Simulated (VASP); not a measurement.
# Zr3Cu (Pm-3m) in VASP: notebook

Zr3Cu is run at these levels: r2SCAN; tasks: single point.

Program: VASP 6.6.1. These are calculated values, not measurements. Logs are shortened: lines on timing, memory, paths and dates and some standing lists are left out, and cuts for length are marked.

**1. The cell of the first run**

It takes space group Pm-3m (No. 221, cubic). The conventional cell has a = 4.283 Å, b = 4.283 Å, c = 4.283 Å, α = 90.00°, β = 90.00°, γ = 90.00°. Zr (site symmetry 4/mmm) has 8 Zr at 3.03 Å and 4 Cu at 3.03 Å within 4.0 Å. Within 4.0 Å of Cu (site symmetry m-3m) lie 12 Zr at 3.03 Å.

**2. Single point, r2SCAN**

The input, POSCAR:

```
Zr3Cu
1.0
    4.2825827523      0.0000000000      0.0000000000
    0.0000000000      4.2825827523      0.0000000000
    0.0000000000      0.0000000000      4.2825827523
Zr Cu
3 1
Direct
    0.5000000000      0.5000000000      0.0000000000
    0.5000000000      0.0000000000      0.5000000000
    0.0000000000      0.5000000000      0.5000000000
    0.0000000000      0.0000000000      0.0000000000
```

The input, INCAR.step1:

```
SYSTEM = Zr3Cu
PREC     = Accurate       ! precision mode
ENCUT    = 520            ! plane-wave cutoff, eV
ISMEAR   = -1             ! smearing method
SIGMA    = 0.1            ! smearing width, eV
LREAL    = .FALSE.        ! projectors in reciprocal space
LASPH    = .TRUE.         ! aspherical terms in the spheres
NELM     = 100            ! most SCF steps
NBANDS   = 32             ! bands
GGA      = PE             ! functional
ALGO     = Normal         ! electronic algorithm
EDIFF    = 1E-4           ! SCF threshold, eV
LWAVE    = .TRUE.         ! write WAVECAR
LCHARG   = .FALSE.        ! write CHGCAR
```

The input, INCAR.step2:

```
SYSTEM = Zr3Cu
PREC     = Accurate       ! precision mode
ENCUT    = 520            ! plane-wave cutoff, eV
EDIFF    = 1E-7           ! SCF threshold, eV
ISMEAR   = -1             ! smearing method
SIGMA    = 0.1            ! smearing width, eV
LREAL    = .FALSE.        ! projectors in reciprocal space
LASPH    = .TRUE.         ! aspherical terms in the spheres
NELM     = 100            ! most SCF steps
ALGO     = Normal         ! electronic algorithm
ISIF     = 2              ! what is computed and relaxed
LWAVE    = .FALSE.        ! write WAVECAR
LCHARG   = .TRUE.         ! write CHGCAR
METAGGA  = R2SCAN         ! meta-GGA
LMIXTAU  = .TRUE.       
LELF     = .TRUE.         ! ELF
LVHAR    = .TRUE.       
NBANDS   = 32             ! bands
ISTART   = 1
```

The input, KPOINTS:

```
Automatic mesh
0
G
  6 6 6
  0 0 0
```

Potentials or basis: VASP PAW PBE potentials, release 64 (Zr_sv, Cu).

Started as:

```bash
$ cat potpaw_PBE.64/Zr_sv/POTCAR potpaw_PBE.64/Cu/POTCAR > POTCAR
$ cp INCAR.step1 INCAR
$ mpirun -np 1 vasp_std > vasp.out
$ cp INCAR.step2 INCAR
$ mpirun -np 1 vasp_std > vasp.out
```

OUTCAR:

```text
SYSTEM = Zr3Cu
   PREC = Accurate
   ENCUT = 520
   EDIFF = 1E-7
   ISMEAR = -1
   LREAL = .FALSE.
   LASPH = .TRUE.
   NELM = 100
   ISIF = 2
   METAGGA = R2SCAN
   ISTART = 1

 ion  position               nearest neighbor table
   1  0.500  0.500  0.000-   2 3.03   3 3.03   4 3.03   2 3.03   3 3.03   2 3.03   4 3.03   2 3.03
                             3 3.03   4 3.03   3 3.03   4 3.03
   2  0.500  0.000  0.500-   1 3.03   3 3.03   4 3.03   1 3.03   4 3.03   1 3.03   3 3.03   1 3.03
                             3 3.03   4 3.03   4 3.03   3 3.03
   3  0.000  0.500  0.500-   1 3.03   2 3.03   4 3.03   1 3.03   4 3.03   2 3.03   4 3.03   4 3.03
                             1 3.03   2 3.03   1 3.03   2 3.03
   4  0.000  0.000  0.000-   1 3.03   2 3.03   3 3.03   2 3.03   3 3.03   1 3.03   3 3.03   3 3.03
                             1 3.03   2 3.03   2 3.03   1 3.03

  LATTYP: Found a simple cubic cell.
 ALAT       =     4.2825827523

  Lattice vectors:

 A1 = (   4.2825827523,   0.0000000000,   0.0000000000)
 A2 = (   0.0000000000,   4.2825827523,   0.0000000000)
 A3 = (   0.0000000000,   0.0000000000,   4.2825827523)

Analysis of symmetry for initial positions (statically):
=====================================================================
 Subroutine PRICEL returns:
 Original cell was already a primitive cell.

 Routine SETGRP: Setting up the symmetry group for a
 simple cubic supercell.

 Subroutine GETGRP returns: Found 48 space group operations
 (whereof 48 operations were pure point group operations)
 out of a pool of 48 trial point group operations.

The static configuration has the point symmetry O_h .

Analysis of symmetry for dynamics (positions and initial velocities):
=====================================================================
 Subroutine PRICEL returns:
 Original cell was already a primitive cell.

 Routine SETGRP: Setting up the symmetry group for a
 simple cubic supercell.

 Subroutine GETGRP returns: Found 48 space group operations
 (whereof 48 operations were pure point group operations)
 out of a pool of 48 trial point group operations.

The dynamic configuration has the point symmetry O_h .

 Subroutine INISYM returns: Found 48 space group operations
 (whereof 48 operations are pure point group operations),
 and found     1 'primitive' translations

----------------------------------------------------------------------------------------

                                     Primitive cell

  volume of cell :      78.5448

  direct lattice vectors                    reciprocal lattice vectors
     4.282582752  0.000000000  0.000000000     0.233503953  0.000000000  0.000000000
     0.000000000  4.282582752  0.000000000     0.000000000  0.233503953  0.000000000
     0.000000000  0.000000000  4.282582752     0.000000000  0.000000000  0.233503953

  length of vectors
     4.282582752  4.282582752  4.282582752     0.233503953  0.233503953  0.233503953

  position of ions in fractional coordinates (direct lattice)
     0.500000000  0.500000000  0.000000000
     0.500000000  0.000000000  0.500000000
     0.000000000  0.500000000  0.500000000
     0.000000000  0.000000000  0.000000000

  ion indices of the primitive-cell ions
   primitive index   ion index
                 1           1
                 2           2
                 3           3
                 4           4

----------------------------------------------------------------------------------------

 KPOINTS: Automatic mesh

Automatic generation of k-mesh.
 Grid dimensions read from file:
 generate k-points for:    6    6    6

 Generating k-lattice:

  Cartesian coordinates                     Fractional coordinates (reciprocal lattice)
     0.038917325  0.000000000  0.000000000     0.166666667  0.000000000  0.000000000
     0.000000000  0.038917325  0.000000000     0.000000000  0.166666667  0.000000000
     0.000000000  0.000000000  0.038917325     0.000000000  0.000000000  0.166666667

  Length of vectors
     0.038917325  0.038917325  0.038917325

  Shift w.r.t. Gamma in fractional coordinates (k-lattice)
     0.000000000  0.000000000  0.000000000

 Subroutine IBZKPT returns following result:
 ===========================================

 Found     20 irreducible k-points:

 Following reciprocal coordinates:
            Coordinates               Weight
  0.000000  0.000000  0.000000      1.000000
  0.166667  0.000000  0.000000      6.000000
  0.333333  0.000000  0.000000      6.000000
  0.500000  0.000000  0.000000      3.000000
  0.166667  0.166667  0.000000     12.000000
  0.333333  0.166667  0.000000     24.000000
[... 12 lines left out ...]
  0.500000  0.500000  0.333333      6.000000
  0.500000  0.500000  0.500000      1.000000
   k-points           NKPTS =     20   k-points in BZ     NKDIM =     20   number of bands    NBANDS=     32
   number of dos      NEDOS =    301   number of ions     NIONS =      4
   total plane-waves  NPLWV =  32768
   dimension x,y,z NGX =    32 NGY =   32 NGZ =   32
   dimension x,y,z NGXF=    64 NGYF=   64 NGZF=   64
   ions per type =               3   1
   NGX,Y,Z   is equivalent  to a cutoff of  12.42, 12.42, 12.42 a.u.
   NGXF,Y,Z  is equivalent  to a cutoff of  24.84, 24.84, 24.84 a.u.
 SYSTEM =  Zr3Cu
   PREC   = accura    normal or accurate (medium, high low for compatibility)
   ISTART =      1    job   : 0-new  1-cont  2-samecut
   ICHARG =      0    charge: 1-file 2-atom 10-const
   ISPIN  =      1    spin polarized calculation?
   LNONCOLLINEAR =      F non collinear calculations
   LSORBIT =      F    spin-orbit coupling
   LASPH  =      T    aspherical Exc in radial PAW
   ENCUT  =  520.0 eV  38.22 Ry    6.18 a.u.   7.96  7.96  7.96*2*pi/ulx,y,z
   NELM   =    100;   NELMIN=  2; NELMDL=  0     # of ELM steps
   EDIFF  = 0.1E-06   stopping-criterion for ELM
   LREAL  =      F    real-space projection
   EDIFFG = 0.1E-05   stopping-criterion for IOM
   NSW    =      0    number of steps for IOM
   IBRION =     -1    ionic relax: 0-MD 1-quasi-New 2-CG
   NFREE  =      0    steps in history (QN), initial steepest desc. (CG)
   ISIF   =      2    stress and relaxation
   ISYM   =      2    0-nonsym 1-usesym 2-fastsym
   POTIM  = 0.5000    time-step for ionic-motion
   TEBEG  =    0.0;   TEEND  =   0.0 temperature during run
   PSTRESS=    0.0 pullay stress
   NELECT =      47.0000    total number of electrons
   NUPDOWN=      -1.0000    fix difference up-down
   EMIN   =  10.00;   EMAX   =-10.00  energy-range for DOS
   EFERMI =   0.00;   METHOD = LEGACY
   ISMEAR =    -1;   SIGMA  =   0.10  broadening in eV -4-tet -1-fermi 0-gaus
   EFERMI_NEDOS =   21; number of points for ismear=-14 and -15
   IALGO  =     38    algorithm
   IMIX   =      4    mixing-type and parameters
     AMIX     =   0.40;   BMIX     =  1.00
     AMIX_MAG =   1.60;   BMIX_MAG =  1.00
  volume/ion in A,a.u.               =      19.64       132.51
  Fermi-wavevector in a.u.,A,eV,Ry     =   1.379542  2.606957 25.893750  1.903137
  Thomas-Fermi vector in A             =   2.504502
   LORBIT       =      0    0 simple, 1 ext, 2 COOP (PROOUT), +10 PAW based schemes
   METAGGA = R2SCAN    functional components
   LHFCALC =     F    Hartree Fock is set to
   AEXX    =    0.0000 exact exchange contribution
   IVDW    =     0    specifies the selected vdW correction
   LEPSILON=     F    determine dielectric tensor
   LRPA    =     F    only Hartree local field effects (RPA)
 non-spin polarized calculation
  energy-cutoff  :      520.00
  volume of cell :       78.54
 maximum number of plane-waves:      2176
 NGX is ok and might be reduce to    32
   NGX = 15   NGY = 15   NGZ = 15

 number of electron      47.0000014 magnetization

 Free energy of the ion-electron system (eV)
  ---------------------------------------------------
  ext. energy  EPLUGINS =         0.00000000
  ---------------------------------------------------
  free energy    TOTEN  =       -78.88220818 eV

  energy without entropy =      -78.72623728  energy(sigma->0) =      -78.80422273

 E-fermi :   8.9217     XC(G=0): -12.4417

 val. band max:        8.9052857603   @ k =   0.3333   0.1667   0.0000
 cond. band min:       8.9365138485   @ k =   0.3333   0.3333   0.3333
 fundamental gap:      0.0312280882
 Fermi energy:         8.9217217325

 k-point     1 :       0.0000    0.0000    0.0000
  band No.  band energies     occupation
      1     -41.2954      2.00000
      2     -41.0023      2.00000
      3     -41.0023      2.00000
      4     -19.1036      2.00000
      5     -19.1036      2.00000
      6     -19.1036      2.00000
[... 24 lines left out ...]
     31      14.2089      0.00000
     32      14.2089      0.00000

 k-point     2 :       0.1667    0.0000    0.0000
  band No.  band energies     occupation
      1     -41.2782      2.00000
      2     -41.0198      2.00000
      3     -41.0020      2.00000
      4     -19.0632      2.00000
      5     -19.0632      2.00000
      6     -19.0421      2.00000
[... 24 lines left out ...]
     31      13.5232      0.00000
     32      14.1929      0.00000

 k-point     3 :       0.3333    0.0000    0.0000
  band No.  band energies     occupation
      1     -41.2339      2.00000
      2     -41.0647      2.00000
      3     -41.0015      2.00000
      4     -18.9648      2.00000
      5     -18.9648      2.00000
      6     -18.8672      2.00000
[... 24 lines left out ...]
     31      12.6403      0.00000
     32      13.3887      0.00000

 k-point     4 :       0.5000    0.0000    0.0000
  band No.  band energies     occupation
      1     -41.1983      2.00000
      2     -41.1006      2.00000
      3     -41.0012      2.00000
      4     -18.8991      2.00000
      5     -18.8991      2.00000
      6     -18.6454      2.00000
[... 24 lines left out ...]
     31      12.0756      0.00000
     32      12.4752      0.00000

 k-point     5 :       0.1667    0.1667    0.0000
  band No.  band energies     occupation
      1     -41.2620      2.00000
      2     -41.0267      2.00000
      3     -41.0112      2.00000
      4     -19.0932      2.00000
      5     -19.0218      2.00000
      6     -18.9257      2.00000
[... 444 lines left out ...]
     31      13.0951      0.00000
     32      13.0951      0.00000

 k-point    18 :       0.5000    0.3333    0.3333
  band No.  band energies     occupation
      1     -41.1230      2.00000
      2     -41.0983      2.00000
      3     -41.0737      2.00000
      4     -19.3690      2.00000
      5     -18.9518      2.00000
      6     -18.9233      2.00000
[... 24 lines left out ...]
     31      12.8641      0.00000
     32      13.1637      0.00000

 k-point    19 :       0.5000    0.5000    0.3333
  band No.  band energies     occupation
      1     -41.0981      2.00000
      2     -41.0980      2.00000
      3     -41.0980      2.00000
      4     -19.4371      2.00000
      5     -19.0021      2.00000
      6     -18.9355      2.00000
[... 24 lines left out ...]
     31      12.5266      0.00000
     32      13.1963      0.00000

 k-point    20 :       0.5000    0.5000    0.5000
  band No.  band energies     occupation
      1     -41.0976      2.00000
      2     -41.0976      2.00000
      3     -41.0976      2.00000
      4     -19.5195      2.00000
      5     -19.0001      2.00000
      6     -19.0001      2.00000
[... 24 lines left out ...]
     31      12.0946      0.00000
     32      13.2421      0.00000

------------------------ aborting loop because EDIFF is reached ----------------------------------------

  FORCE on cell =-STRESS in cart. coord.  units (eV):
  Direction    XX          YY          ZZ          XY          YZ          ZX
  --------------------------------------------------------------------------------------
  -------------------------------------------------------------------------------------
  Total        0.7568244      0.7568244      0.7568244      0.0000000      0.0000000     -0.0000000
  in kB       15.4379071     15.4379071     15.4379071      0.0000000      0.0000000     -0.0000000
  external PRESSURE =      15.4379071 kB  Pullay stress =       0.0000000 kB

 VOLUME and BASIS-vectors are now :
 -----------------------------------------------------------------------------
  energy-cutoff  :      520.00
  volume of cell :       78.54
      direct lattice vectors                 reciprocal lattice vectors
     4.282582752  0.000000000  0.000000000     0.233503953  0.000000000  0.000000000
     0.000000000  4.282582752  0.000000000     0.000000000  0.233503953  0.000000000
     0.000000000  0.000000000  4.282582752     0.000000000  0.000000000  0.233503953

 POSITION                                       TOTAL-FORCE (eV/Angst)
 -----------------------------------------------------------------------------------
      2.14129      2.14129      0.00000         0.000000      0.000000      0.000000
      2.14129      0.00000      2.14129         0.000000      0.000000      0.000000
      0.00000      2.14129      2.14129         0.000000      0.000000      0.000000
      0.00000      0.00000      0.00000         0.000000      0.000000      0.000000
 -----------------------------------------------------------------------------------
    total drift:                                0.000000     -0.000000     -0.000000

  FREE ENERGIE OF THE ION-ELECTRON SYSTEM (eV)
  ---------------------------------------------------
  free  energy   TOTEN  =       -78.8822081778 eV

  energy  without entropy=      -78.7262372816  energy(sigma->0) =      -78.80422273
```

It took 92 s on 1 thread of Intel Xeon Platinum 8559C (Emerald Rapids), shared host; peak memory 0.2 GiB.

Results:

- Free energy: -78.8822 eV
- Pressure: 1.5 GPa
- Band gap on the k mesh: zero (an odd number of electrons rules out a gap without spin polarisation)

Caveat: the PAW data sets were made with another functional, which shifts forces and pressure a little.

**3. Single point, r2SCAN**

This run uses another cell than the first one, of 20.44 Å³/atom.

The input, POSCAR:

```
Zr3Cu
1.0
    4.3400739447      0.0000000000      0.0000000000
    0.0000000000      4.3400739447      0.0000000000
    0.0000000000      0.0000000000      4.3400739447
Zr Cu
3 1
Direct
    0.5000000000      0.5000000000      0.0000000000
    0.5000000000      0.0000000000      0.5000000000
    0.0000000000      0.5000000000      0.5000000000
    0.0000000000      0.0000000000      0.0000000000
```

The input, INCAR.step1:

```
PREC     = Accurate       # precision mode
ENCUT    = 520            # plane-wave cutoff, eV
ISMEAR   = -1             # smearing method
SIGMA    = 0.1            # smearing width, eV
LREAL    = False          # projectors in reciprocal space
LASPH    = True           # aspherical terms in the spheres
NELM     = 60             # most SCF steps
NBANDS   = 32             # bands
GGA      = PE             # functional
ALGO     = Normal         # electronic algorithm
EDIFF    = 1E-4           # SCF threshold, eV
LWAVE    = True           # write WAVECAR
LCHARG   = False          # write CHGCAR
```

The input, INCAR.step2:

```
PREC     = Accurate       # precision mode
ENCUT    = 520            # plane-wave cutoff, eV
EDIFF    = 1E-6           # SCF threshold, eV
ISMEAR   = -1             # smearing method
SIGMA    = 0.1            # smearing width, eV
LREAL    = False          # projectors in reciprocal space
LASPH    = True           # aspherical terms in the spheres
NELM     = 60             # most SCF steps
ALGO     = Normal         # electronic algorithm
ISIF     = 2              # what is computed and relaxed
LWAVE    = False          # write WAVECAR
LCHARG   = False          # write CHGCAR
METAGGA  = R2SCAN         # meta-GGA
LMIXTAU  = True         
NBANDS   = 32             # bands
ISTART   = 1
```

The input, KPOINTS:

```
Automatic mesh
0
Gamma
  6 6 6
```

Potentials or basis: VASP PAW PBE potentials, release 64 (Zr_sv, Cu).

Started as:

```bash
$ cat potpaw_PBE.64/Zr_sv/POTCAR potpaw_PBE.64/Cu/POTCAR > POTCAR
$ cp INCAR.step1 INCAR
$ mpirun -np 1 vasp_std > vasp.out
$ cp INCAR.step2 INCAR
$ mpirun -np 1 vasp_std > vasp.out
```

Run time: 91 s. Hardware: 1 thread of Intel Xeon Platinum 8559C (Emerald Rapids), shared host; peak memory 0.2 GiB.

It converged, with:

- Free energy: -78.8735 eV
- Pressure: -2.3 GPa
- Band gap on the k mesh: zero (an odd number of electrons rules out a gap without spin polarisation)

Levels at points of the mesh, in eV from the Fermi level:
| k point | band 20 | band 21 | band 22 | band 23 | band 24 | band 25 | band 26 | band 27 | band 28 | band 29 |
| --- | --- | --- | --- | --- | --- | --- | --- | --- | --- | --- |
| (0.00, 0.00, 0.00) | -1.01 | -1.01 | -1.01 | -0.46 | -0.46 | 2.73 | 2.73 | 2.73 | 3.34 | 3.34 |
| (0.50, 0.00, 0.00) | -2.24 | -1.05 | -0.78 | -0.78 | 0.82 | 1.10 | 1.10 | 1.74 | 2.16 | 2.42 |
| (0.50, 0.50, 0.00) | -2.24 | -1.10 | -1.02 | -0.27 | -0.17 | -0.17 | 1.31 | 1.31 | 2.56 | 2.56 |
| (0.50, 0.50, 0.50) | -1.46 | -1.46 | 0.60 | 0.60 | 0.60 | 1.14 | 1.14 | 1.14 | 1.75 | 3.07 |

Caveat: the PAW data sets were made with another functional, which shifts forces and pressure a little.

**4. Single point, r2SCAN**

This run uses another cell than the first one, of 20.84 Å³/atom.

The input, POSCAR:

```
Zr3Cu
1.0
    4.3682570328      0.0000000000      0.0000000000
    0.0000000000      4.3682570328      0.0000000000
    0.0000000000      0.0000000000      4.3682570328
Zr Cu
3 1
Direct
    0.5000000000      0.5000000000      0.0000000000
    0.5000000000      0.0000000000      0.5000000000
    0.0000000000      0.5000000000      0.5000000000
    0.0000000000      0.0000000000      0.0000000000
```

The input, INCAR.step1:

```
PREC = Accurate
ENCUT = 520
ISMEAR = -1
SIGMA = 0.1
LREAL = False
LASPH = True
NELM = 60
NBANDS = 32
GGA = PE
ALGO = Normal
EDIFF = 1E-4
LWAVE = True
LCHARG = False
```

The input, INCAR.step2:

```
PREC = Accurate
ENCUT = 520
EDIFF = 1E-6
ISMEAR = -1
SIGMA = 0.1
LREAL = False
LASPH = True
NELM = 60
ALGO = Normal
ISIF = 2
LWAVE = False
LCHARG = True
METAGGA = R2SCAN
LMIXTAU = True
LELF = True
LVHAR = True
NBANDS = 32
ISTART = 1
```

The input, KPOINTS:

```
regular mesh
0
Gamma
  6 6 6
```

Started as:

```bash
$ cat potpaw_PBE.64/Zr_sv/POTCAR potpaw_PBE.64/Cu/POTCAR > POTCAR
$ cp INCAR.step1 INCAR
$ mpirun -np 1 vasp_std > vasp.out
$ cp INCAR.step2 INCAR
$ mpirun -np 1 vasp_std > vasp.out
```

Wall time 85 s (1 thread of Intel Xeon Platinum 8559C (Emerald Rapids), shared host); peak memory 0.2 GiB.

The run converged. Its results:

```yaml
Free_energy: -78.8415 eV
Pressure: -4.1 GPa
Band_gap_on_the_k_mesh: zero (an odd number of electrons rules out a gap without spin polarisation)
```

Levels at points of the mesh, in eV from the Fermi level:
```csv
k point,band 22,band 23,band 24,band 25,band 26,band 27
"(0.00, 0.00, 0.00)",-0.98,-0.45,-0.45,2.66,2.66,2.66
"(0.50, 0.00, 0.00)",-0.76,-0.76,0.81,1.06,1.06,1.71
"(0.50, 0.50, 0.00)",-1.05,-0.27,-0.14,-0.14,1.28,1.28
"(0.50, 0.50, 0.50)",0.56,0.56,0.56,1.13,1.13,1.13
```

Caveat: the cell stands under tension; the PAW data sets were made with another functional, which shifts forces and pressure a little.

(Continued in part 2 of 2.)

The gap in the log of VASP goes by the Fermi energy; the results here count the filled bands.